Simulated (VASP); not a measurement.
# RbNiCl3 (P6_3/mmc) in VASP: single point with r2SCAN

Aim: the single point of RbNiCl3 with r2SCAN.

Everything below comes from runs of VASP 6.6.1. Logs are shortened: lines on timing, memory, paths and dates and some standing lists are left out, and cuts for length are marked.

### Step 1. The cell of the first run

It takes space group P6_3/mmc (No. 194, hexagonal). The conventional cell has a = 6.955 Å, b = 6.955 Å, c = 5.906 Å, α = 90.00°, β = 90.00°, γ = 120.00°. Rb (site symmetry -6m2) has 12 Cl at 3.48 to 3.64 Å and 6 Ni at 4.28 Å within 4.6 Å. Within 3.2 Å of Ni (site symmetry -3m) lie 6 Cl at 2.40 Å and 2 Ni at 2.95 Å. Within 3.3 Å of Cl (site symmetry mm2) lie 2 Ni at 2.40 Å and 2 Cl at 3.27 Å.

### Step 2. Single point, r2SCAN

Contents of POSCAR:

```
RbNiCl3
1.0
    6.9550000000      0.0000000000      0.0000000000
   -3.4775000000      6.0232066800      0.0000000000
    0.0000000000      0.0000000000      5.9060000000
Rb Ni Cl
2 2 6
Direct
    0.3333333300      0.6666666700      0.7500000000
    0.6666666700      0.3333333300      0.2500000000
    0.0000000000      0.0000000000      0.0000000000
    0.0000000000      0.0000000000      0.5000000000
    0.1566000000      0.8434000000      0.2500000000
    0.3132000000      0.1566000000      0.7500000000
    0.1566000000      0.3132000000      0.2500000000
    0.8434000000      0.1566000000      0.7500000000
    0.6868000000      0.8434000000      0.2500000000
    0.8434000000      0.6868000000      0.7500000000
```

Contents of INCAR.step1:

```
SYSTEM = RbNiCl3
PREC = Accurate
ENCUT = 520
ISMEAR = -1
SIGMA = 0.05
LREAL = .False.
LASPH = .True.
NELM = 60
NBANDS = 51
GGA = PE
ALGO = Normal
EDIFF = 1E-4
LWAVE = .True.
LCHARG = .False.
```

Contents of INCAR.step2:

```
SYSTEM = RbNiCl3
PREC = Accurate
ENCUT = 520
EDIFF = 1E-7
ISMEAR = -1
SIGMA = 0.05
LREAL = .False.
LASPH = .True.
NELM = 60
ALGO = Normal
ISIF = 2
LWAVE = .False.
LCHARG = .False.
METAGGA = R2SCAN
LMIXTAU = .True.
NBANDS = 51
ISTART = 1
```

Contents of KPOINTS:

```
regular mesh
0
Gamma
  5 5 5
  0 0 0
```

Potentials or basis: VASP PAW PBE potentials, release 64 (Rb_sv, Ni, Cl).

The run is started by

```console
$ cat potpaw_PBE.64/Rb_sv/POTCAR potpaw_PBE.64/Ni/POTCAR potpaw_PBE.64/Cl/POTCAR > POTCAR
$ cp INCAR.step1 INCAR
$ mpirun -np 1 vasp_std > vasp.out
$ cp INCAR.step2 INCAR
$ mpirun -np 1 vasp_std > vasp.out
```

OUTCAR:

```text
SYSTEM = RbNiCl3
   PREC = Accurate
   ENCUT = 520
   EDIFF = 1E-7
   ISMEAR = -1
   LREAL = .False.
   LASPH = .True.
   NELM = 60
   ISIF = 2
   METAGGA = R2SCAN
   ISTART = 1

 ion  position               nearest neighbor table
   1  0.333  0.667  0.750-   6 3.48  10 3.48   8 3.48   8 3.48   6 3.48  10 3.48   5 3.64   5 3.64
                             7 3.64   7 3.64   9 3.64   9 3.64   3 4.28   4 4.28   3 4.28   4 4.28
   2  0.667  0.333  0.250-   9 3.48   7 3.48   5 3.48   5 3.48   9 3.48   7 3.48   8 3.64   8 3.64
                            10 3.64  10 3.64   6 3.64   6 3.64   3 4.28   4 4.28   3 4.28   4 4.28
   3  0.000  0.000  0.000-   7 2.40  10 2.40   8 2.40   5 2.40   9 2.40   6 2.40   4 2.95   4 2.95
                             1 4.28   2 4.28   1 4.28   2 4.28   2 4.28   1 4.28
   4  0.000  0.000  0.500-   7 2.40  10 2.40   8 2.40   5 2.40   9 2.40   6 2.40   3 2.95   3 2.95
                             1 4.28   2 4.28   1 4.28   2 4.28   2 4.28   1 4.28
   5  0.157  0.843  0.250-   3 2.40   4 2.40   2 3.48   2 3.48   1 3.64   1 3.64
   6  0.313  0.157  0.750-   3 2.40   4 2.40   1 3.48   1 3.48   2 3.64   2 3.64
   7  0.157  0.313  0.250-   3 2.40   4 2.40   2 3.48   2 3.48   1 3.64   1 3.64
   8  0.843  0.157  0.750-   3 2.40   4 2.40   1 3.48   1 3.48   2 3.64   2 3.64
   9  0.687  0.843  0.250-   3 2.40   4 2.40   2 3.48   2 3.48   1 3.64   1 3.64
  10  0.843  0.687  0.750-   3 2.40   4 2.40   1 3.48   1 3.48   2 3.64   2 3.64

  LATTYP: Found a hexagonal cell.
 ALAT       =     6.9550000000
 C/A-ratio  =     0.8491732566

  Lattice vectors:

 A1 = (   6.9550000000,   0.0000000000,   0.0000000000)
 A2 = (  -3.4775000000,   6.0232066800,   0.0000000000)
 A3 = (   0.0000000000,   0.0000000000,   5.9060000000)

Analysis of symmetry for initial positions (statically):
=====================================================================
 Subroutine PRICEL returns:
 Original cell was already a primitive cell.

 Routine SETGRP: Setting up the symmetry group for a
 hexagonal supercell.

 Subroutine GETGRP returns: Found 24 space group operations
 (whereof 12 operations were pure point group operations)
 out of a pool of 24 trial point group operations.

The static configuration has the point symmetry D_3d.
 The point group associated with its full space group is D_6h.

Analysis of symmetry for dynamics (positions and initial velocities):
=====================================================================
 Subroutine PRICEL returns:
 Original cell was already a primitive cell.

 Routine SETGRP: Setting up the symmetry group for a
 hexagonal supercell.

 Subroutine GETGRP returns: Found 24 space group operations
 (whereof 12 operations were pure point group operations)
 out of a pool of 24 trial point group operations.

The dynamic configuration has the point symmetry D_3d.
 The point group associated with its full space group is D_6h.

 Subroutine INISYM returns: Found 24 space group operations
 (whereof 12 operations are pure point group operations),
 and found     1 'primitive' translations

----------------------------------------------------------------------------------------

                                     Primitive cell

  volume of cell :     247.4106

  direct lattice vectors                    reciprocal lattice vectors
     6.955000000  0.000000000  0.000000000     0.143781452  0.083012260  0.000000000
    -3.477500000  6.023206680  0.000000000     0.000000000  0.166024520  0.000000000
     0.000000000  0.000000000  5.906000000     0.000000000  0.000000000  0.169319336

  length of vectors
     6.955000000  6.954999997  5.906000000     0.166024520  0.166024520  0.169319336

  position of ions in fractional coordinates (direct lattice)
     0.333333330  0.666666670  0.750000000
     0.666666670  0.333333330  0.250000000
     0.000000000  0.000000000  0.000000000
     0.000000000  0.000000000  0.500000000
     0.156600000  0.843400000  0.250000000
     0.313200000  0.156600000  0.750000000
     0.156600000  0.313200000  0.250000000
     0.843400000  0.156600000  0.750000000
     0.686800000  0.843400000  0.250000000
     0.843400000  0.686800000  0.750000000

  ion indices of the primitive-cell ions
   primitive index   ion index
                 1           1
                 2           2
                 3           3
                 4           4
                 5           5
                 6           6
                 7           7
                 8           8
                 9           9
                10          10

----------------------------------------------------------------------------------------

 KPOINTS: regular mesh

Automatic generation of k-mesh.
 Grid dimensions read from file:
 generate k-points for:    5    5    5

 Generating k-lattice:

  Cartesian coordinates                     Fractional coordinates (reciprocal lattice)
     0.028756290  0.016602452  0.000000000     0.200000000  0.000000000  0.000000000
     0.000000000  0.033204904  0.000000000     0.000000000  0.200000000  0.000000000
     0.000000000  0.000000000  0.033863867     0.000000000  0.000000000  0.200000000

  Length of vectors
     0.033204904  0.033204904  0.033863867

  Shift w.r.t. Gamma in fractional coordinates (k-lattice)
     0.000000000  0.000000000  0.000000000

 Subroutine IBZKPT returns following result:
 ===========================================

 Found     15 irreducible k-points:

 Following reciprocal coordinates:
            Coordinates               Weight
  0.000000  0.000000  0.000000      1.000000
  0.200000 -0.000000  0.000000      6.000000
  0.400000 -0.000000  0.000000      6.000000
  0.200000  0.200000  0.000000      6.000000
  0.400000  0.200000  0.000000      6.000000
  0.000000  0.000000  0.200000      2.000000
  0.200000 -0.000000  0.200000     12.000000
  0.400000 -0.000000  0.200000     12.000000
  0.200000  0.200000  0.200000     12.000000
  0.400000  0.200000  0.200000     12.000000
  0.000000  0.000000  0.400000      2.000000
  0.200000 -0.000000  0.400000     12.000000
  0.400000 -0.000000  0.400000     12.000000
  0.200000  0.200000  0.400000     12.000000
  0.400000  0.200000  0.400000     12.000000
   k-points           NKPTS =     15   k-points in BZ     NKDIM =     15   number of bands    NBANDS=     51
   number of dos      NEDOS =    301   number of ions     NIONS =     10
   total plane-waves  NPLWV = 139968
   dimension x,y,z NGX =    54 NGY =   54 NGZ =   48
   dimension x,y,z NGXF=   108 NGYF=  108 NGZF=   96
   ions per type =               2   2   6
   NGX,Y,Z   is equivalent  to a cutoff of  12.91, 12.91, 13.51 a.u.
   NGXF,Y,Z  is equivalent  to a cutoff of  25.82, 25.82, 27.02 a.u.
 SYSTEM =  RbNiCl3
   PREC   = accura    normal or accurate (medium, high low for compatibility)
   ISTART =      1    job   : 0-new  1-cont  2-samecut
   ICHARG =      0    charge: 1-file 2-atom 10-const
   ISPIN  =      1    spin polarized calculation?
   LNONCOLLINEAR =      F non collinear calculations
   LSORBIT =      F    spin-orbit coupling
   LASPH  =      T    aspherical Exc in radial PAW
   ENCUT  =  520.0 eV  38.22 Ry    6.18 a.u.  12.93 12.93 10.98*2*pi/ulx,y,z
   NELM   =     60;   NELMIN=  2; NELMDL=  0     # of ELM steps
   EDIFF  = 0.1E-06   stopping-criterion for ELM
   LREAL  =      F    real-space projection
   EDIFFG = 0.1E-05   stopping-criterion for IOM
   NSW    =      0    number of steps for IOM
   IBRION =     -1    ionic relax: 0-MD 1-quasi-New 2-CG
   NFREE  =      0    steps in history (QN), initial steepest desc. (CG)
   ISIF   =      2    stress and relaxation
   ISYM   =      2    0-nonsym 1-usesym 2-fastsym
   POTIM  = 0.5000    time-step for ionic-motion
   TEBEG  =    0.0;   TEEND  =   0.0 temperature during run
   PSTRESS=    0.0 pullay stress
   NELECT =      80.0000    total number of electrons
   NUPDOWN=      -1.0000    fix difference up-down
   EMIN   =  10.00;   EMAX   =-10.00  energy-range for DOS
   EFERMI =   0.00;   METHOD = LEGACY
   ISMEAR =    -1;   SIGMA  =   0.05  broadening in eV -4-tet -1-fermi 0-gaus
   EFERMI_NEDOS =   21; number of points for ismear=-14 and -15
   IALGO  =     38    algorithm
   IMIX   =      4    mixing-type and parameters
     AMIX     =   0.40;   BMIX     =  1.00
     AMIX_MAG =   1.60;   BMIX_MAG =  1.00
  volume/ion in A,a.u.               =      24.74       166.96
  Fermi-wavevector in a.u.,A,eV,Ry     =   1.123653  2.123395 17.178649  1.262595
  Thomas-Fermi vector in A             =   2.260320
   LORBIT       =      0    0 simple, 1 ext, 2 COOP (PROOUT), +10 PAW based schemes
   METAGGA = R2SCAN    functional components
   LHFCALC =     F    Hartree Fock is set to
   AEXX    =    0.0000 exact exchange contribution
   IVDW    =     0    specifies the selected vdW correction
   LEPSILON=     F    determine dielectric tensor
   LRPA    =     F    only Hartree local field effects (RPA)
 non-spin polarized calculation
  energy-cutoff  :      520.00
  volume of cell :      247.41
 maximum number of plane-waves:      6688
 NGX is ok and might be reduce to    54
   NGX = 25   NGY = 25   NGZ = 21

 number of electron      79.9999987 magnetization

 Free energy of the ion-electron system (eV)
  ---------------------------------------------------
  ext. energy  EPLUGINS =         0.00000000
  ---------------------------------------------------
  free energy    TOTEN  =      -100.98107763 eV

  energy without entropy =     -100.86500878  energy(sigma->0) =     -100.92304321

 E-fermi :   1.9701     XC(G=0):  -9.1264

 val. band max:        1.9678343764   @ k =   0.4000   0.2000   0.4000
 cond. band min:       1.9793131166   @ k =   0.4000  -0.0000   0.4000
 fundamental gap:      0.0114787401
 Fermi energy:         1.9700796324

 k-point     1 :       0.0000    0.0000    0.0000
  band No.  band energies     occupation
      1     -25.1120      2.00000
      2     -25.1057      2.00000
      3     -14.5862      2.00000
      4     -13.8991      2.00000
      5     -13.7844      2.00000
      6     -13.7844      2.00000
[... 43 lines left out ...]
     50       8.4461      0.00000
     51       8.4461      0.00000
[... 754 lines left out ...]
     50       9.2065      0.00000
     51       9.6368      0.00000

------------------------ aborting loop because EDIFF is reached ----------------------------------------

  FORCE on cell =-STRESS in cart. coord.  units (eV):
  Direction    XX          YY          ZZ          XY          YZ          ZX
  --------------------------------------------------------------------------------------
  -------------------------------------------------------------------------------------
  Total       -1.1364338     -1.1364338     -3.5765848      0.0000000      0.0000000      0.0000000
  in kB       -7.3592977     -7.3592977    -23.1611842      0.0000000      0.0000000      0.0000000
  external PRESSURE =     -12.6265932 kB  Pullay stress =       0.0000000 kB

 VOLUME and BASIS-vectors are now :
 -----------------------------------------------------------------------------
  energy-cutoff  :      520.00
  volume of cell :      247.41
      direct lattice vectors                 reciprocal lattice vectors
     6.955000000  0.000000000  0.000000000     0.143781452  0.083012260  0.000000000
    -3.477500000  6.023206680  0.000000000     0.000000000  0.166024520  0.000000000
     0.000000000  0.000000000  5.906000000     0.000000000  0.000000000  0.169319336

 POSITION                                       TOTAL-FORCE (eV/Angst)
 -----------------------------------------------------------------------------------
     -0.00000      4.01547      4.42950        -0.000000      0.000000     -0.000000
      3.47750      2.00774      1.47650        -0.000000      0.000000     -0.000000
      0.00000      0.00000      0.00000        -0.000000      0.000000     -0.000000
      0.00000      0.00000      2.95300        -0.000000      0.000000     -0.000000
     -1.84377      5.07997      1.47650        -0.048638      0.028081     -0.000000
      1.63373      0.94323      4.42950        -0.048638     -0.028081      0.000000
     -0.00000      1.88647      1.47650        -0.000000     -0.056163      0.000000
      5.32127      0.94323      4.42950         0.048638     -0.028081      0.000000
      1.84377      5.07997      1.47650         0.048638      0.028081     -0.000000
      3.47750      4.13674      4.42950        -0.000000      0.056163     -0.000000
 -----------------------------------------------------------------------------------
    total drift:                               -0.000044      0.000025      0.000000

  FREE ENERGIE OF THE ION-ELECTRON SYSTEM (eV)
  ---------------------------------------------------
  free  energy   TOTEN  =      -100.9810776336 eV

  energy  without entropy=     -100.8650087820  energy(sigma->0) =     -100.92304321
```

Run time: 26 min. Hardware: 1 thread of Intel Xeon 8259CL, shared host; peak memory 0.49 GiB.

What came out:

```yaml
Free_energy: -100.9811 eV
Pressure: -1.3 GPa
Largest_force: 0.056 eV/Å
Band_gap_on_the_k_mesh: zero (bands 40 and 41 overlap by 0.01 eV)
```

Forces on the atoms (eV/Å):
```
Rb   0.000  0.000  0.000
Rb   0.000  0.000  0.000
Ni   0.000  0.000  0.000
Ni   0.000  0.000  0.000
Cl  -0.049  0.028  0.000
Cl  -0.049 -0.028  0.000
Cl   0.000 -0.056  0.000
Cl   0.049 -0.028  0.000
Cl   0.049  0.028  0.000
Cl   0.000  0.056  0.000
```

Stress tensor (GPa, compression positive):
```
-0.74  0.00  0.00
 0.00 -0.74  0.00
 0.00  0.00 -2.32
```

Levels at points of the mesh, in eV from the Fermi level:
```csv
k point,band 38,band 39,band 40,band 41,band 42,band 43
"(0.00, 0.00, 0.00)",-1.22,-0.15,-0.15,0.41,0.41,4.11
```

Caveat: the PAW data sets were made with another functional, which shifts forces and pressure a little; the run has no spin polarisation; semilocal functionals often make such compounds metallic where correlation or magnetic order opens a gap, which also shifts bond lengths. Spin polarisation is off, so any magnetic state and its effect on volume and gap are missing.
